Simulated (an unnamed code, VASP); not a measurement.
## BaO: VASP beside the unnamed code

Aim: how closely do two programs agree when they are given the same cell, functional and k mesh? The cell is taken from a series of VASP runs on this material, whose earlier steps may have relaxed, scaled or displaced it; both programs get it as it stands.

Program: the unnamed code. Level of theory: plane waves, with VASP 6.6.1 beside it; relaxation of cell and atoms at LDA and band structure at HSE06. Results are calculated unless marked as measured.

## (1) The structure

The structure is cubic, space group Fm-3m (No. 225). Conventional cell: a = 5.480 Å, b = 5.480 Å, c = 5.480 Å, α = 90.00°, β = 90.00°, γ = 90.00°. Nearest to Ba lie 6 O at 2.74 Å. Nearest to O lie 6 Ba at 2.74 Å. Farther neighbours and most contacts between anions are not listed.

## (2) the unnamed code: relaxation of cell and atoms, LDA

The unnamed code runs on its default PAW (the set named soft_2) files.

The relaxed volume is the usual yardstick between codes: its relative difference is about their pressure difference at one cell divided by the bulk modulus.

input.yaml

```yaml
crystal:
  lattice:
    - [0.0, 2.7401539129, 2.7401539129]
    - [2.7401539129, 0.0, 2.7401539129]
    - [2.7401539129, 2.7401539129, 0.0]
  atoms:
    - { symbol: Ba, position: [0.0, 0.0, 0.0] }
    - { symbol: O, position: [0.5, 0.5, 0.5] }
hamiltonian:
  xc: lda
  pseudopotentials: { kind: paw }
kpoints:
  mp_grid: { grid: [6, 6, 6] }
scf:
  occupations: { method: gaussian, width: 0.03 }
relax:
  f_tol: 0.01
  max_steps: 60
  cell: { stress_tol: 0.05 }
output:
  forces: true
  stress: true
```

Run with:

```
$ dft run input.yaml --threads 4 --pin off --max-ram 9216MiB --backend cpu --events-out ev --progress --plain --runs-dir out
```

Numbers of over 12 decimals in the logs are rounded to 6 here.

The program printed:

```text
Engine: dft, aarch64-unknown-linux-gnu
Pseudopotentials: kind: paw
Pseudopotential: Ba, paw, valence charge 10, recommended cutoff 420 eV (normal), Ba.paw
Pseudopotential: O, paw, valence charge 6, recommended cutoff 420 eV (normal), O.paw
Functional definition: SPW92
  exchange = slater_x
  correlation = pw_c
Crystal: 2 atoms, lattice volume = 41.149 Å³
Basis set: ecut = 420 eV, 821 PW (Γ)
Bands: 12, of which v1, the nominal top of the filled ones, is band 8 counted from 1 (7 counted from 0)
Symmetry: 48 space group operations
Space group: Fm-3m (ITA 225), of the structure as read, at distance tolerance 3.5e-5 Å
k-points: 16 of 216
Non-local potential: Ba, projectors of the file, l = 0: 3, l = 1: 2, l = 2: 2, l = 3: 2
Non-local potential: O, projectors of the file, l = 0: 2, l = 1: 2, l = 2: 1
PAW form: soft (Blöchl's): semilocal exchange-correlation on the pseudo side does not see the compensation charge
PAW frozen core: Ba, regenerated for the run's functional, and the local potential with it (the file was generated under x = pbe(κ = 0.804, μ = 0.219515), c = pbe(β = 0.066725))
PAW frozen core: O, regenerated for the run's functional, and the local potential with it (the file was generated under x = pbe(κ = 0.804, μ = 0.219515), c = pbe(β = 0.066725))
PAW one-centre angular grid: Ba, 194 points (default); XC on 64 Gauss nodes
PAW one-centre angular grid: O, 110 points (default); XC on 64 Gauss nodes
Initial density: superposition of atomic densities (neutral atoms: chi_scale 0, normalization atom), corrected by the library's trained network
Initial wavefunctions: pseudopotential atomic-orbital guess
Functional: x = slater, c = lda
SCF iter   1: F=—  HF=-6337.615795 eV  |F-HF|=—  |Δ(HF+E_count)|=         —  Δρ=1.45e-2  dr2=9.48e-2  ethr=1.77e-3  ⟨swp⟩=8.6  Hψ=1588  notcnv=0
preconditioner: auto → none  [insulator: Δε(μ)=1.536 eV  Ē_g=13.128 eV  σ=0.030 eV  W_gap=1.00  n_scr=14 (ndim 8)  ℏωp=21.7 eV  f_vac=0.000  D(μ)=0.00/eV (n_scr^D=0)  ε∞_Penn≈3.7]
SCF iter   2: F=—  HF=-6337.595427 eV  |F-HF|=—  |Δ(HF+E_count)|=   2.04e-2  Δρ=2.98e-3  dr2=4.17e-3  ethr=5.92e-4  ⟨swp⟩=2.5  Hψ=414  notcnv=0
SCF iter   3: F=—  HF=-6337.594670 eV  |F-HF|=—  |Δ(HF+E_count)|=   7.58e-4  Δρ=8.07e-4  dr2=1.04e-4  ethr=2.61e-5  ⟨swp⟩=2.0  Hψ=269  notcnv=0
SCF iter   4: F=—  HF=-6337.594641 eV  |F-HF|=—  |Δ(HF+E_count)|=   2.90e-5  Δρ=1.80e-4  dr2=1.19e-5  ethr=6.49e-7  ⟨swp⟩=2.0  Hψ=245  notcnv=0
SCF iter   5: F=—  HF=-6337.594637 eV  |F-HF|=—  |Δ(HF+E_count)|=   4.03e-6  Δρ=1.00e-5  dr2=2.61e-8  ethr=7.41e-8  ⟨swp⟩=2.0  Hψ=244  notcnv=0
SCF iter   6: F=-6337.594637 eV  HF=-6337.594637 eV  |F-HF|=1.29e-8  |Δ(HF+E_count)|=   9.89e-9  Δρ=5.97e-6  dr2=1.44e-8  ethr=1.63e-10  ⟨swp⟩=2.5  Hψ=729  notcnv=0
SCF 1 converged in 6 iterations: F = -6337.594637 eV  dr2 = 1.44e-8
  greatest PAW one-centre occupation: 0.956 electrons in one spin orbital (limit 2), on the Ba atom at site 0 (counted from 0), in its partial waves of l = 0
relax step   1: F+E_penalty+E_count = -6337.59463654 eV  Δ(F+E_penalty+E_count) = +0.000e0 eV  max|allowed force component| = 5.496e-29 eV/Å  Δτ_max = 0.0000 Å  P = -2.068 GPa  Ω = 41.149 Å³  (6 SCF iters, dr2 threshold 1.00e-7 eV, accepted)
[...]
relax step   2: F+E_penalty+E_count = -6337.57712896 eV  Δ(F+E_penalty+E_count) = +1.751e-2 eV  max|allowed force component| = 5.555e-30 eV/Å  Δτ_max = 0.0000 Å  P = +5.229 GPa  Ω = 38.100 Å³  energy of the carried Pulay correction = +8.002e-3 eV  (6 SCF iters, dr2 threshold 2.00e-7 eV, rejected (line search))
[...]
relax step   3: F+E_penalty+E_count = -6337.60346427 eV  Δ(F+E_penalty+E_count) = -8.828e-3 eV  max|allowed force component| = 8.710e-30 eV/Å  Δτ_max = 0.0000 Å  P = -0.177 GPa  Ω = 40.236 Å³  energy of the carried Pulay correction = +2.331e-3 eV  (6 SCF iters, accepted)
[...]
relax step   4: F+E_penalty+E_count = -6337.60372501 eV  Δ(F+E_penalty+E_count) = -2.607e-4 eV  max|allowed force component| = 8.086e-30 eV/Å  Δτ_max = 0.0000 Å  P = +0.007 GPa  Ω = 40.153 Å³  energy of the carried Pulay correction = +2.548e-3 eV  (6 SCF iters, dr2 threshold 7.87e-8 eV, accepted)
[...]
relax step   5: F+E_penalty+E_count = -6337.60152736 eV  Δ(F+E_penalty+E_count) = +2.198e-3 eV  max|allowed force component| = 9.729e-30 eV/Å  Δτ_max = 0.0000 Å  P = -0.087 GPa  Ω = 40.153 Å³  stress off target by 8.71e-2 GPa  SCF on the basis re-selected at this cell (its energy is not comparable with the rows above)  (6 SCF iters)
[...]
relax step   6: F+E_penalty+E_count = -6337.60163640 eV  Δ(F+E_penalty+E_count) = -1.090e-4 eV  max|allowed force component| = 9.466e-30 eV/Å  Δτ_max = 0.0000 Å  P = -0.003 GPa  Ω = 40.114 Å³  energy of the carried Pulay correction = +9.824e-5 eV  (7 SCF iters, dr2 threshold 1.90e-8 eV, accepted)
[...]
relax step   7: F+E_penalty+E_count = -6337.60163640 eV  Δ(F+E_penalty+E_count) = +7.276e-12 eV  max|allowed force component| = 5.654e-30 eV/Å  Δτ_max = 0.0000 Å  P = -0.005 GPa  Ω = 40.114 Å³  stress off target by 4.92e-3 GPa  SCF on the basis re-selected at this cell (its energy is not comparable with the rows above)  (8 SCF iters)
basis re-selected at this cell: Δ(F+E_penalty+E_count) = +7.276e-12 eV, ΔP = -0.002 GPa vs the last step (what re-selecting the basis moved, of the pressure what is left beyond the Pulay correction that the steps carried, after the strain that the cell walked since its last selection, with what the two solves' SCF thresholds leave and, on support functions, any second-order correction that the steps lacked; it is no  [...]
SCF converged after 8 iterations
Free energy (F): -6337.601636 eV
Harris-Foulkes:  -6337.601636 eV  (|F-HF|=1.36e-11)
Internal energy: -6337.601636 eV  (E = F + TS)
E sigma→0 (E₀):  -6337.601636 eV
Fermi energy:    9.857580 eV
--- Per-component energies (eV) ---
  E_band       = -8.008273
  E_kinetic    = 345.207330
  E_local      = -539.234607  (includes V_loc(G=0)·N_el)
  E_nonlocal   = 110.215163
  E_hartree    = 191.387956
  E_xc         = -241.652182
  E_vxc        = -232.006618  (∫ρ·V_xc dr)
  E_paw        = -5204.479115  (= ΣΔE_a)
  E_vpaw       = -74.967967  (= ΣTr[D̂ρ^β])
  E_aug_tail   = 0.002454  (compensation charges beyond the density's cutoff)
  E_ewald      = -999.428073
  E_core_change = 0.379437  (= ΣΔE_core)
  E_smearing   = -0.000000  (= −TS)
  E_closure    = 0.000000  (closes the sum)
  Σ components = -6337.601636   (vs F -6337.601636, Δ=0.00e0)
--- Forces (eV/Å), atoms counted from 1 ---
  atom   1  Ba     0.00000000    -0.00000000     0.00000000
  atom   2  O      0.00000000    -0.00000000    -0.00000000
  max |Σ_I F_I| component: 1.34e-29 eV/Å
--- Stress (GPa, compression-positive) ---
       -0.004918      -0.000000      -0.000000
       -0.000000      -0.004918      -0.000000
       -0.000000      -0.000000      -0.004918
  P = ⅓ Tr σ = -0.0049 GPa (-0.049 kbar)
--- Relaxed structure (5 steps of the walk, 4 accepted, 2 SCFs on fresh bases) ---
  F+E_penalty+E_count = -6337.60163640 eV   max|allowed force component| = 5.654e-30 eV/Å   (the final SCF, on the basis selected at the relaxed cell)
  cell:  # Å, volume = 40.1143 Å³
    - [0, 2.717000, 2.717000]
    - [2.717000, 0, 2.717000]
    - [2.717000, 2.717000, 0]
  atoms:
    - { symbol: Ba, position: [0, 0, 0] }
    - { symbol: O, position: [0.5, 0.5, 0.5] }
```

It took 3.1 s on 4 threads of Arm Neoverse N1, shared host; peak memory 0.29 GiB.

## (3) VASP: relaxation of cell and atoms, LDA

The same cell, functional (in two slightly different forms), mesh and smearing now go to VASP, with its own data sets and cutoff.

Lines of VASP's logs that name or quote its potential files are left out.

INCAR

```
SYSTEM = BaO
PREC = Accurate
ENCUT = 520
EDIFF = 1E-06
NELM = 100
ISMEAR = 0
SIGMA = 0.03
LREAL = .FALSE.
ALGO = Normal
GGA = CA
NBANDS = 14
LORBIT = 11
LWAVE = .FALSE.
LCHARG = .FALSE.
KPAR = 4
IBRION = 2
NSW = 50
ISIF = 3
EDIFFG = -0.006
```

POSCAR

```
BaO
1.0
    0.0000000000      2.7401539129      2.7401539129
    2.7401539129      0.0000000000      2.7401539129
    2.7401539129      2.7401539129      0.0000000000
Ba O
1 1
Direct
    0.0000000000      0.0000000000      0.0000000000
    0.5000000000      0.5000000000      0.5000000000
```

KPOINTS

```
Automatic mesh
0
Gamma
6 6 6
0 0 0
```

PAW data sets: Ba_sv and O (LDA family, release 64).

Run with:

```
$ mpirun -np 4 vasp_std
```

The program printed:

```text
[banner, memory and clock lines left out]
running    4 mpi-ranks, on    1 nodes
 distrk:  each k-point on    1 cores,    4 groups
 distr:  one band on    1 cores,    1 groups

 POSCAR found type information on POSCAR BaO
 POSCAR found :  2 types and       2 ions
 LDA part: xc-table for (Slater(with rela. corr.)+CA(PZ))
 , standard interpolation
 POSCAR, INCAR and KPOINTS ok, starting setup
 FFT: planning ... GRIDC
 FFT: planning ... GRID_SOFT
 FFT: planning ... GRID
 WAVECAR not read
 entering main loop
       N       E                     dE             d eps       ncg     rms          rms(c)
DAV:   1     0.744118072412E+02    0.74412E+02   -0.80263E+03   448   0.107E+03
DAV:   2    -0.120604390594E+02   -0.86472E+02   -0.77255E+02   638   0.205E+02
DAV:   3    -0.156485274442E+02   -0.35881E+01   -0.35676E+01   544   0.413E+01
DAV:   4    -0.156931061478E+02   -0.44579E-01   -0.44566E-01   554   0.486E+00
DAV:   5    -0.156946680562E+02   -0.15619E-02   -0.15561E-02   548   0.624E-01    0.954E+00
DAV:   6    -0.134388815870E+02    0.22558E+01   -0.90914E+00   454   0.235E+01    0.654E+00
DAV:   7    -0.131728966171E+02    0.26598E+00   -0.77260E-01   528   0.689E+00    0.230E+00
DAV:   8    -0.131115345163E+02    0.61362E-01   -0.10715E-01   502   0.311E+00    0.606E-01
DAV:   9    -0.131105444866E+02    0.99003E-03   -0.92056E-03   550   0.803E-01    0.196E-01
DAV:  10    -0.131106394220E+02   -0.94935E-04   -0.12512E-03   466   0.308E-01    0.640E-02
DAV:  11    -0.131105914020E+02    0.48020E-04   -0.18447E-04   484   0.136E-01    0.306E-02
DAV:  12    -0.131105848851E+02    0.65169E-05   -0.92276E-06   516   0.292E-02    0.149E-03
DAV:  13    -0.131105848933E+02   -0.81582E-08   -0.39873E-07   284   0.524E-03
   1 F= -.13110585E+02 E0= -.13110585E+02  d E =-.131106E+02
 curvature:   0.00 expect dE= 0.000E+00 dE for cont linesearch  0.000E+00
 trial: gam= 0.00000 g(F)=  0.802E-60 g(S)=  0.320E-07 ort = 0.000E+00 (trialstep = 0.100E+01)
 search vector abs. value=  0.321E-07
 reached required accuracy - stopping structural energy minimisation
```

Parts of OUTCAR (step 3):

```text
ion  position               nearest neighbor table
   1  0.000  0.000  0.000-   2 2.74   2 2.74   2 2.74   2 2.74   2 2.74   2 2.74
   2  0.500  0.500  0.500-   1 2.74   1 2.74   1 2.74   1 2.74   1 2.74   1 2.74

  LATTYP: Found a face centered cubic cell.
 ALAT       =     5.4803078258

 Subroutine GETGRP returns: Found 48 space group operations
 (whereof 48 operations were pure point group operations)

The static configuration has the point symmetry O_h .

 Found     16 irreducible k-points:

   k-points           NKPTS =     16   k-points in BZ     NKDIM =     16   number of bands    NBANDS=     14

   dimension x,y,z NGX =    30 NGY =   30 NGZ =   30
   dimension x,y,z NGXF=    60 NGYF=   60 NGZF=   60

   ENCUT  =  520.0 eV  38.22 Ry    6.18 a.u.   7.21  7.21  7.21*2*pi/ulx,y,z

   NELECT =      16.0000    total number of electrons

 k-points in reciprocal lattice and weights: Automatic mesh
   0.00000000  0.00000000  0.00000000       0.005
   0.16666667  0.00000000  0.00000000       0.037
   0.33333333  0.00000000  0.00000000       0.037
   0.50000000  0.00000000  0.00000000       0.019
   0.16666667  0.16666667  0.00000000       0.028
   0.33333333  0.16666667  0.00000000       0.111
   0.50000000  0.16666667  0.00000000       0.111
  -0.33333333  0.16666667  0.00000000       0.111
  -0.16666667  0.16666667  0.00000000       0.056
[...]
-0.33333333  0.33333333  0.16666667       0.111
  -0.33333333  0.50000000  0.16666667       0.056

 average (electrostatic) potential at core
       1 -34.9487       2 -71.8633

 E-fermi :   1.9470

 k-point     1 :       0.0000    0.0000    0.0000
  band No.  band energies     occupation
    ...
      4      -8.4403      2.00000
      5      -8.4403      2.00000
      6       1.3187      2.00000
      7       1.3187      2.00000
      8       1.3187      2.00000
      9       5.2259      0.00000
     10       6.3437      0.00000
     11       6.3437      0.00000
     12       6.3437      0.00000
     13       8.7407      0.00000
    ...

 k-point     2 :       0.1667    0.0000    0.0000
  band No.  band energies     occupation
    ...
      4      -8.4744      2.00000
      5      -8.4744      2.00000
      6       0.7402      2.00000
      7       0.9595      2.00000
      8       0.9595      2.00000
      9       6.0541      0.00000
     10       6.4546      0.00000
     11       6.8769      0.00000
     12       6.8769      0.00000
     13       9.4669      0.00000
    ...

 k-point     3 :       0.3333    0.0000    0.0000
  band No.  band energies     occupation
    ...
      4      -8.5399      2.00000
      5      -8.5399      2.00000
      6      -0.0988      2.00000
      7       0.3590      2.00000
      8       0.3590      2.00000
      9       6.2849      0.00000
     10       8.1699      0.00000
     11       8.1699      0.00000
     12       8.6696      0.00000
     13      11.0815      0.00000
    ...

  Total        0.0006645      0.0006645      0.0006645      0.0000000     -0.0000000      0.0000000
  in kB        0.0258723      0.0258723      0.0258723      0.0000000     -0.0000000      0.0000000
  external PRESSURE =       0.0258723 kB  Pullay stress =       0.0000000 kB

  energy-cutoff  :      520.00
  volume of cell :       41.15
      direct lattice vectors                 reciprocal lattice vectors
     0.000000000  2.740153913  2.740153913    -0.182471502  0.182471502  0.182471502
     2.740153913  0.000000000  2.740153913     0.182471502 -0.182471502  0.182471502
     2.740153913  2.740153913  0.000000000     0.182471502  0.182471502 -0.182471502

 POSITION                                       TOTAL-FORCE (eV/Angst)
 -----------------------------------------------------------------------------------
      0.00000      0.00000      0.00000        -0.000000     -0.000000     -0.000000
      2.74015      2.74015      2.74015         0.000000      0.000000      0.000000
 -----------------------------------------------------------------------------------
    total drift:                                0.000000      0.000000      0.000000

  FREE ENERGIE OF THE ION-ELECTRON SYSTEM (eV)
  ---------------------------------------------------
  free  energy   TOTEN  =       -13.1105848933 eV

  energy  without entropy=      -13.1105848933  energy(sigma->0) =      -13.11058489

 reached required accuracy - stopping structural energy minimisation

 total charge
# of ion       s       p       d       tot
------------------------------------------
    1        2.018   5.615   0.362   7.995
    2        1.549   3.369   0.000   4.918
--------------------------------------------------
tot          3.567   8.984   0.362  12.913

[... 3 further parts left out ...]
```

Harder data sets than Ba_sv exist (the GW ones), and pressures, volumes and forces can shift noticeably with them.

## (4) Comparison

Known differences besides the potentials themselves: the two LDA forms differ slightly; both relaxations stop at a tolerance, which leaves soft axes loose, and VASP keeps its plane-wave basis; the cutoff is 420 eV in the unnamed code and 520 eV in VASP; VASP's log shows a relativistic correction to its local exchange, the unnamed code's none; the unnamed code adds a Pulay correction to the stress that steers its cell, VASP none. Total energies have different zeros and are not compared.

The two programs side by side:

```tsv
quantity	unnamed code	VASP	difference
volume (Å³)	40.11	41.15	-2.51 %
edge a after relaxation, in the typed setting (Å)	3.842	3.875	-0.85 %
```

The walks stopped with 0.00 GPa left in the unnamed code and 0.00 GPa in VASP; each walk ends within a tolerance, so the volume difference is uncertain by about these residues over the bulk modulus, most in soft cells.

A further unnamed-code single point at VASP's end cell gives -2.07 GPa where VASP has 0.00 GPa.

(Part 1 of 2 ends here.)

[Lines on the potential files, build, host, timing and source positions are cut from VASP's logs without a mark.]

[Logs are printed without paths, hosts, clocks, repeated set-up lines and the standing remarks that a program may print on its own settings, such as how far it seeks lower states.]

[Hosts, paths, dates, database ids (printed as entryN), source tags and the programs' standing remarks are cut or masked in the printed files.]
